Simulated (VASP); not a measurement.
# CsCaH3 (P1) in VASP: notebook

Runs on CsCaH3. Level: LDA. Tasks: single point.

All numbers are computed with VASP 6.6.1; they aren't measurements. Logs are shortened: lines on timing, memory, paths and dates and some standing lists are left out, and cuts for length are marked.

## 1. The cell of the first run

The typed cell holds 20 atoms: a = 8.004 Å, b = 8.004 Å, c = 8.004 Å, α = 109.47°, β = 109.47°, γ = 109.47°.

## 2. Single point, LDA

Input file INCAR:

```
  PREC = Accurate
  ENCUT = 520
  EDIFF = 1E-6
  ISMEAR = -1
  SIGMA = 0.3
  LREAL = Auto
  LASPH = True
  NELM = 100
  ALGO = Normal
  ISIF = 2
  LWAVE = False
  LCHARG = False
  GGA = CA
  NBANDS = 60
```

Input file KPOINTS:

```
regular mesh
0
Gamma
  2 2 2
```

Input file POSCAR:

```
CsCaH3
1.0
   -4.6211860000      4.6211860000      4.6211860000
    4.6211860000     -4.6211860000      4.6211860000
    4.6211860000      4.6211860000     -4.6211860000
Cs Ca H
4 4 12
Direct
    0.0105708794     -0.0155587765     -0.0081256197
    0.4930877052      0.4916378609     -0.0052800298
    0.5112973163      0.0025750965      0.5278947872
    0.0002488539      0.4843237212      0.4994605281
    0.4475258083      0.4983785548      0.4589514467
   -0.0063836426      0.0126915471      0.4786325415
    0.0070544661      0.4710370887      0.0012442693
    0.5154953728      0.0114689173     -0.0071410240
    0.2665224901      0.5384007482      0.2646290368
    0.5079540187      0.2995443161      0.1693504654
    0.2164271250      0.2476853345      0.5670081230
    0.8034625743      0.0262378532      0.2008791682
    0.0306631241      0.8728495239      0.2732631840
    0.7826237680      0.8187833167      0.4799417292
    0.6903747220      0.4479802371      0.6447154475
    0.0734335298      0.2594680240      0.7923723477
    0.8000110794      0.2386833164      0.0606770643
    0.2542637323      0.0436900830      0.7443543714
    0.5120546976      0.7441704359      0.7163420819
    0.3019138377      0.7374513815      0.0099541546
```

Potentials or basis: VASP PAW LDA potentials, release 64 (Cs_sv, Ca_sv, H).

Started as:

```
> cat potpaw_LDA.64/Cs_sv/POTCAR potpaw_LDA.64/Ca_sv/POTCAR potpaw_LDA.64/H/POTCAR > POTCAR
> mpirun -np 1 vasp_std > vasp.out
```

OUTCAR:

```text
PREC = Accurate
   ENCUT = 520
   EDIFF = 1E-6
   ISMEAR = -1
   LREAL = Auto
   LASPH = True
   NELM = 100
   ISIF = 2
   GGA = CA

 ion  position               nearest neighbor table
   1  0.011  0.984  0.992-
   2  0.493  0.492  0.995-
   3  0.511  0.003  0.528-
   4  0.000  0.484  0.499-
   5  0.448  0.498  0.459-   9 1.94
   6  0.994  0.013  0.479-  11 1.80  13 1.83  14 1.88
   7  0.007  0.471  0.001-
   8  0.515  0.011  0.993-
   9  0.267  0.538  0.265-   5 1.94
  10  0.508  0.300  0.169-
  11  0.216  0.248  0.567-   6 1.80
  12  0.803  0.026  0.201-
  13  0.031  0.873  0.273-   6 1.83
  14  0.783  0.819  0.480-   6 1.88
  15  0.690  0.448  0.645-
  16  0.073  0.259  0.792-
  17  0.800  0.239  0.061-
  18  0.254  0.044  0.744-
  19  0.512  0.744  0.716-
  20  0.302  0.737  0.010-

  LATTYP: Found a body centered cubic cell.
 ALAT       =     9.2423720000

  Lattice vectors:

 A1 = (  -4.6211860000,   4.6211860000,   4.6211860000)
 A2 = (   4.6211860000,  -4.6211860000,   4.6211860000)
 A3 = (   4.6211860000,   4.6211860000,  -4.6211860000)

Analysis of symmetry for initial positions (statically):
=====================================================================
 Subroutine PRICEL returns:
 Original cell was already a primitive cell.

 Routine SETGRP: Setting up the symmetry group for a
 body centered cubic supercell.

 Subroutine GETGRP returns: Found  1 space group operations
 (whereof  1 operations were pure point group operations)
 out of a pool of 48 trial point group operations.

The static configuration has the point symmetry C_1 .

Analysis of symmetry for dynamics (positions and initial velocities):
=====================================================================
 Subroutine PRICEL returns:
 Original cell was already a primitive cell.

 Routine SETGRP: Setting up the symmetry group for a
 body centered cubic supercell.

 Subroutine GETGRP returns: Found  1 space group operations
 (whereof  1 operations were pure point group operations)
 out of a pool of 48 trial point group operations.

The dynamic configuration has the point symmetry C_1 .

 Subroutine INISYM returns: Found  1 space group operations
 (whereof  1 operations are pure point group operations),
 and found     1 'primitive' translations

----------------------------------------------------------------------------------------

                                     Primitive cell

  volume of cell :     394.7484

  direct lattice vectors                    reciprocal lattice vectors
    -4.621186000  4.621186000  4.621186000     0.000000000  0.108197333  0.108197333
     4.621186000 -4.621186000  4.621186000     0.108197333  0.000000000  0.108197333
     4.621186000  4.621186000 -4.621186000     0.108197333  0.108197333  0.000000000

  length of vectors
     8.004128943  8.004128943  8.004128943     0.153014136  0.153014136  0.153014136

  position of ions in fractional coordinates (direct lattice)
     0.010570879  0.984441223  0.991874380
     0.493087705  0.491637861  0.994719970
     0.511297316  0.002575097  0.527894787
     0.000248854  0.484323721  0.499460528
     0.447525808  0.498378555  0.458951447
     0.993616357  0.012691547  0.478632541
[... 12 lines left out ...]
     0.512054698  0.744170436  0.716342082
     0.301913838  0.737451382  0.009954155

  ion indices of the primitive-cell ions
   primitive index   ion index
                 1           1
                 2           2
                 3           3
                 4           4
                 5           5
                 6           6
[... 12 lines left out ...]
                19          19
                20          20

----------------------------------------------------------------------------------------

 KPOINTS: regular mesh

Automatic generation of k-mesh.
 Grid dimensions read from file:
 generate k-points for:    2    2    2

 Generating k-lattice:

  Cartesian coordinates                     Fractional coordinates (reciprocal lattice)
     0.000000000  0.054098666  0.054098666     0.500000000  0.000000000  0.000000000
     0.054098666  0.000000000  0.054098666     0.000000000  0.500000000  0.000000000
     0.054098666  0.054098666  0.000000000     0.000000000  0.000000000  0.500000000

  Length of vectors
     0.076507068  0.076507068  0.076507068

  Shift w.r.t. Gamma in fractional coordinates (k-lattice)
     0.000000000  0.000000000  0.000000000

 Subroutine IBZKPT returns following result:
 ===========================================

 Found      8 irreducible k-points:

 Following reciprocal coordinates:
            Coordinates               Weight
  0.000000  0.000000  0.000000      1.000000
  0.500000  0.000000  0.000000      1.000000
  0.000000  0.500000  0.000000      1.000000
  0.000000  0.000000  0.500000      1.000000
  0.500000  0.000000  0.500000      1.000000
  0.500000  0.500000  0.000000      1.000000
  0.000000  0.500000  0.500000      1.000000
  0.500000  0.500000  0.500000      1.000000
   k-points           NKPTS =      8   k-points in BZ     NKDIM =      8   number of bands    NBANDS=     60
   number of dos      NEDOS =    301   number of ions     NIONS =     20
   total plane-waves  NPLWV = 216000
   dimension x,y,z NGX =    60 NGY =   60 NGZ =   60
   dimension x,y,z NGXF=   120 NGYF=  120 NGZF=  120
   ions per type =               4   4  12
   NGX,Y,Z   is equivalent  to a cutoff of  12.46, 12.46, 12.46 a.u.
   NGXF,Y,Z  is equivalent  to a cutoff of  24.92, 24.92, 24.92 a.u.
 SYSTEM =  unknown system
   PREC   = accura    normal or accurate (medium, high low for compatibility)
   ISTART =      0    job   : 0-new  1-cont  2-samecut
   ICHARG =      2    charge: 1-file 2-atom 10-const
   ISPIN  =      1    spin polarized calculation?
   LNONCOLLINEAR =      F non collinear calculations
   LSORBIT =      F    spin-orbit coupling
   LASPH  =      T    aspherical Exc in radial PAW
   ENCUT  =  520.0 eV  38.22 Ry    6.18 a.u.  14.88 14.88 14.88*2*pi/ulx,y,z
   NELM   =    100;   NELMIN=  2; NELMDL= -5     # of ELM steps
   EDIFF  = 0.1E-05   stopping-criterion for ELM
   LREAL  =      T    real-space projection
   EDIFFG = 0.1E-04   stopping-criterion for IOM
   NSW    =      0    number of steps for IOM
   IBRION =     -1    ionic relax: 0-MD 1-quasi-New 2-CG
   NFREE  =      0    steps in history (QN), initial steepest desc. (CG)
   ISIF   =      2    stress and relaxation
   ISYM   =      2    0-nonsym 1-usesym 2-fastsym
   POTIM  = 0.5000    time-step for ionic-motion
   TEBEG  =    0.0;   TEEND  =   0.0 temperature during run
   PSTRESS=    0.0 pullay stress
   NELECT =      88.0000    total number of electrons
   NUPDOWN=      -1.0000    fix difference up-down
   EMIN   =  10.00;   EMAX   =-10.00  energy-range for DOS
   EFERMI =   0.00;   METHOD = LEGACY
   ISMEAR =    -1;   SIGMA  =   0.30  broadening in eV -4-tet -1-fermi 0-gaus
   EFERMI_NEDOS =   21; number of points for ismear=-14 and -15
   IALGO  =     38    algorithm
   IMIX   =      4    mixing-type and parameters
     AMIX     =   0.40;   BMIX     =  1.00
     AMIX_MAG =   1.60;   BMIX_MAG =  1.00
  volume/ion in A,a.u.               =      19.74       133.19
  Fermi-wavevector in a.u.,A,eV,Ry     =   0.992649  1.875834 13.406522  0.985352
  Thomas-Fermi vector in A             =   2.124475
   LORBIT       =      0    0 simple, 1 ext, 2 COOP (PROOUT), +10 PAW based schemes
   GGA     = CA    functional components
   LHFCALC =     F    Hartree Fock is set to
   AEXX    =    0.0000 exact exchange contribution
   IVDW    =     0    specifies the selected vdW correction
   LEPSILON=     F    determine dielectric tensor
   LRPA    =     F    only Hartree local field effects (RPA)
 non-spin polarized calculation
  energy-cutoff  :      520.00
  volume of cell :      394.75
 maximum number of plane-waves:     10641
 NGX is ok and might be reduce to    60
   NGX = 29   NGY = 29   NGZ = 29

 number of electron      88.0000003 magnetization

 Free energy of the ion-electron system (eV)
  ---------------------------------------------------
  ext. energy  EPLUGINS =         0.00000000
  ---------------------------------------------------
  free energy    TOTEN  =       -59.32853119 eV

  energy without entropy =      -59.14788511  energy(sigma->0) =      -59.23820815

 E-fermi :   1.2810     XC(G=0):  -8.3325

 val. band max:        0.1760531687   @ k =   0.0000   0.0000   0.0000
 cond. band min:       2.1551171841   @ k =   0.0000   0.0000   0.0000
 fundamental gap:      1.9790640154
 Fermi energy:         1.2809979166

 k-point     1 :       0.0000    0.0000    0.0000
  band No.  band energies     occupation
      1     -39.9935      2.00000
      2     -39.3888      2.00000
      3     -39.1387      2.00000
      4     -37.5393      2.00000
      5     -21.3220      2.00000
      6     -21.2935      2.00000
[... 48 lines left out ...]
     55       4.2120      0.00011
     56       4.4296      0.00006

 k-point     2 :       0.5000    0.0000    0.0000
  band No.  band energies     occupation
      1     -39.9935      2.00000
      2     -39.3888      2.00000
      3     -39.1387      2.00000
      4     -37.5393      2.00000
      5     -21.3234      2.00000
      6     -21.2950      2.00000
[... 48 lines left out ...]
     55       4.2096      0.00012
     56       4.3675      0.00007

 k-point     3 :       0.0000    0.5000    0.0000
  band No.  band energies     occupation
      1     -39.9935      2.00000
      2     -39.3888      2.00000
      3     -39.1387      2.00000
      4     -37.5393      2.00000
      5     -21.3237      2.00000
      6     -21.2959      2.00000
[... 48 lines left out ...]
     55       4.2284      0.00011
     56       4.3777      0.00007

 k-point     4 :       0.0000    0.0000    0.5000
  band No.  band energies     occupation
      1     -39.9935      2.00000
      2     -39.3888      2.00000
      3     -39.1387      2.00000
      4     -37.5393      2.00000
      5     -21.3242      2.00000
      6     -21.2951      2.00000
[... 48 lines left out ...]
     55       4.1395      0.00015
     56       4.3936      0.00006

 k-point     5 :       0.5000    0.0000    0.5000
  band No.  band energies     occupation
      1     -39.9935      2.00000
      2     -39.3888      2.00000
      3     -39.1387      2.00000
      4     -37.5393      2.00000
      5     -21.3233      2.00000
      6     -21.2938      2.00000
[... 48 lines left out ...]
     55       4.1673      0.00013
     56       4.3396      0.00007

 k-point     6 :       0.5000    0.5000    0.0000
  band No.  band energies     occupation
      1     -39.9935      2.00000
      2     -39.3888      2.00000
      3     -39.1387      2.00000
      4     -37.5393      2.00000
      5     -21.3226      2.00000
      6     -21.2945      2.00000
[... 48 lines left out ...]
     55       4.2671      0.00010
     56       4.4239      0.00006

 k-point     7 :       0.0000    0.5000    0.5000
  band No.  band energies     occupation
      1     -39.9935      2.00000
      2     -39.3888      2.00000
      3     -39.1387      2.00000
      4     -37.5393      2.00000
      5     -21.3233      2.00000
      6     -21.2946      2.00000
[... 48 lines left out ...]
     55       4.2311      0.00011
     56       4.3399      0.00007

 k-point     8 :       0.5000    0.5000    0.5000
  band No.  band energies     occupation
      1     -39.9935      2.00000
      2     -39.3888      2.00000
      3     -39.1387      2.00000
      4     -37.5393      2.00000
      5     -21.3252      2.00000
      6     -21.2963      2.00000
[... 48 lines left out ...]
     55       4.2595      0.00010
     56       4.3230      0.00008
 [bands above 56 left out]

------------------------ aborting loop because EDIFF is reached ----------------------------------------

  FORCE on cell =-STRESS in cart. coord.  units (eV):
  Direction    XX          YY          ZZ          XY          YZ          ZX
  --------------------------------------------------------------------------------------
  -------------------------------------------------------------------------------------
  Total       -0.5073018     -0.5604665      3.3786275      0.8706502     -1.2452361      0.2042055
  in kB       -2.0590014     -2.2747824     13.7129395      3.5337348     -5.0540779      0.8288151
  external PRESSURE =       3.1263852 kB  Pullay stress =       0.0000000 kB

 VOLUME and BASIS-vectors are now :
 -----------------------------------------------------------------------------
  energy-cutoff  :      520.00
  volume of cell :      394.75
      direct lattice vectors                 reciprocal lattice vectors
    -4.621186000  4.621186000  4.621186000     0.000000000  0.108197333  0.108197333
     4.621186000 -4.621186000  4.621186000     0.108197333  0.000000000  0.108197333
     4.621186000  4.621186000 -4.621186000     0.108197333  0.108197333  0.000000000

 POSITION                                       TOTAL-FORCE (eV/Angst)
 -----------------------------------------------------------------------------------
      9.08407      0.08320      0.01450        -0.363214     -0.412312      0.235423
      4.59009      4.60349     -0.04619        -0.038653     -0.534359      1.033648
      0.08860      4.79040     -0.06480        -0.035131     -0.452355      0.143082
      4.54510      0.07110     -0.06880         0.350753     -0.146715      0.006617
      2.35590      1.88590      2.25030        -0.812642      1.900923      0.013723
     -2.32119      6.74489      2.43849         1.191450      0.031764     -0.961074
[... 12 lines left out ...]
      4.38300      2.23770      2.49490         0.754418     -0.056947      0.014941
      2.05870     -1.96670      4.75710         0.318083     -0.313141     -0.211677
 -----------------------------------------------------------------------------------
    total drift:                               -0.000233     -0.001042     -0.000212

  FREE ENERGIE OF THE ION-ELECTRON SYSTEM (eV)
  ---------------------------------------------------
  free  energy   TOTEN  =       -59.3285311870 eV

  energy  without entropy=      -59.1478851139  energy(sigma->0) =      -59.23820815
```

It took 4 min on 1 thread of Intel Xeon 6975P-C (Granite Rapids), shared host; peak memory 0.42 GiB.

What came out:

* Free energy: -59.3285 eV
* Pressure: 0.3 GPa
* Largest force: 2.952 eV/Å
* Band gap on the k mesh: 1.98 eV

Forces on the atoms (eV/Å):
```
Cs  -0.363 -0.412  0.235
Cs  -0.039 -0.534  1.034
Cs  -0.035 -0.452  0.143
Cs   0.351 -0.147  0.007
Ca  -0.813  1.901  0.014
Ca   1.191  0.032 -0.961
Ca   0.037 -0.211  0.512
Ca  -0.142 -0.047 -0.401
H    0.046 -1.081 -0.066
H    0.260  0.887 -1.015
H    0.290  0.007  2.938
H    0.443 -0.115 -0.430
H   -2.570  0.390  0.097
H    0.108 -0.059 -2.317
H    0.161  0.579  0.035
H    0.556 -0.525 -0.322
H   -0.147 -0.453  0.844
H   -0.408  0.612 -0.149
H    0.754 -0.057  0.015
H    0.318 -0.313 -0.212
```

Caveat: the k points lie up to 0.48 Å⁻¹ apart; spin-orbit coupling is left out, which moves the levels of the heavy elements; forces of over 1 eV/Å act on the atoms, so gaps and moduli don't describe the material at rest.

## 3. Single point, LDA

Input file INCAR:

```
PREC = Accurate
ENCUT = 520
EDIFF = 1E-6
ISMEAR = -1
SIGMA = 0.3
LREAL = Auto
LASPH = T
NELM = 100
ALGO = Normal
ISIF = 2
LWAVE = F
LCHARG = F
NBANDS = 60
```

Input file KPOINTS:

```
Automatic mesh
0
Gamma
  2 2 2
```

Input file POSCAR:

```
CsCaH3
1.0
   -4.6211860000      4.6211860000      4.6211860000
    4.6211860000     -4.6211860000      4.6211860000
    4.6211860000      4.6211860000     -4.6211860000
Cs Ca H
4 4 12
Direct
    0.0136436837     -0.0244958762     -0.0162187802
    0.4914539255      0.4809587842     -0.0187181386
    0.5189144086      0.0100515322      0.5528775513
    0.0024452597      0.4703879047      0.5031716966
    0.4298788233      0.4960847713      0.4268060191
   -0.0136220442      0.0265083466      0.4610180157
    0.0205466735      0.4820407575     -0.0132108943
    0.5146406139      0.0324159209     -0.0231217700
    0.2829793044      0.6591273322      0.3349032045
    0.4119180661      0.2525650342      0.2040385304
    0.2639690331      0.3488282012      0.5719419214
    0.7038777491     -0.0692030141      0.1912604254
   -0.0106141584      0.6963472148      0.1938247021
    0.7234614664      0.7307106877      0.5534726367
    0.8130488580      0.5293662709      0.7822342576
    0.0511556990      0.2492109169      0.7548603324
    0.7983340207      0.2092211826     -0.0463950163
    0.2243796290     -0.0401736697      0.6903747220
    0.4028186704      0.7433589559      0.7002098595
    0.2245094658      0.7594262598     -0.0544773571
```

Potentials or basis: VASP PAW LDA potentials, release 64 (Cs_sv, Ca_sv, H).

Started as:

```
> cat potpaw_LDA.64/Cs_sv/POTCAR potpaw_LDA.64/Ca_sv/POTCAR potpaw_LDA.64/H/POTCAR > POTCAR
> mpirun -np 1 vasp_std > vasp.out
```

Wall time 3.1 min (1 thread of Intel Xeon 6975P-C (Granite Rapids), shared host); peak memory 0.43 GiB.

Results (log left out):

| Quantity | Value |
| --- | --- |
| Free energy | -59.6053 eV |
| Pressure | -0.7 GPa |
| Largest force | 1.670 eV/Å |
| Band gap on the k mesh | 2.07 eV |

Forces on the atoms (eV/Å):
```
Cs  -0.390 -0.384 -0.564
Cs   0.071 -0.073  0.633
Cs   0.041 -0.632  0.968
Cs   0.962 -0.928  0.238
Ca   1.138  0.937 -0.354
Ca  -0.529  1.194 -0.451
Ca   0.338 -0.060  0.705
Ca  -0.268  0.074 -1.241
H   -1.419 -0.298 -0.829
H   -0.806  0.294  0.421
H   -1.021  0.044 -0.220
H    0.323 -0.144  0.349
H    1.084 -0.217 -0.059
H   -0.094 -0.243  0.824
H   -0.161 -0.379 -0.322
H    0.129 -0.216 -0.178
H    0.548  0.163 -0.558
H    0.398 -0.066  0.254
H   -0.230  0.462  0.319
H   -0.114  0.472  0.066
```

Stress tensor (GPa, compression positive):
```
-0.79 -0.13  0.00
-0.13 -0.29  0.29
 0.00  0.29 -1.15
```

Levels at points of the mesh, in eV from the valence-band top:
```csv
k point,band 40,band 41,band 42,band 43,band 44,band 45,band 46,band 47,band 48,band 49
"(0.00, 0.00, 0.00)",-0.77,-0.48,-0.40,-0.17,0.00,2.07,2.19,2.31,3.08,3.23
"(0.50, 0.00, 0.00)",-1.06,-0.70,-0.55,-0.36,-0.13,2.67,2.74,2.81,3.08,3.24
"(0.00, 0.50, 0.00)",-0.88,-0.78,-0.74,-0.23,-0.16,2.45,2.69,2.87,3.09,3.27
"(0.00, 0.00, 0.50)",-1.02,-0.83,-0.44,-0.33,-0.04,2.63,2.88,2.95,2.99,3.20
"(0.50, 0.00, 0.50)",-0.96,-0.79,-0.50,-0.35,-0.16,2.42,2.83,3.11,3.16,3.26
"(0.50, 0.50, 0.00)",-0.92,-0.67,-0.59,-0.27,-0.18,2.46,2.70,3.02,3.19,3.31
"(0.00, 0.50, 0.50)",-0.89,-0.68,-0.49,-0.33,-0.11,2.51,2.72,2.90,3.08,3.19
"(0.50, 0.50, 0.50)",-1.11,-0.94,-0.54,-0.46,-0.12,2.77,2.93,3.15,3.27,3.53
```

Caveat: the k points lie up to 0.48 Å⁻¹ apart; spin-orbit coupling is left out, which moves the levels of the heavy elements; forces of over 1 eV/Å act on the atoms, so gaps and moduli don't describe the material at rest.

(Part 1 of 2 ends here.)
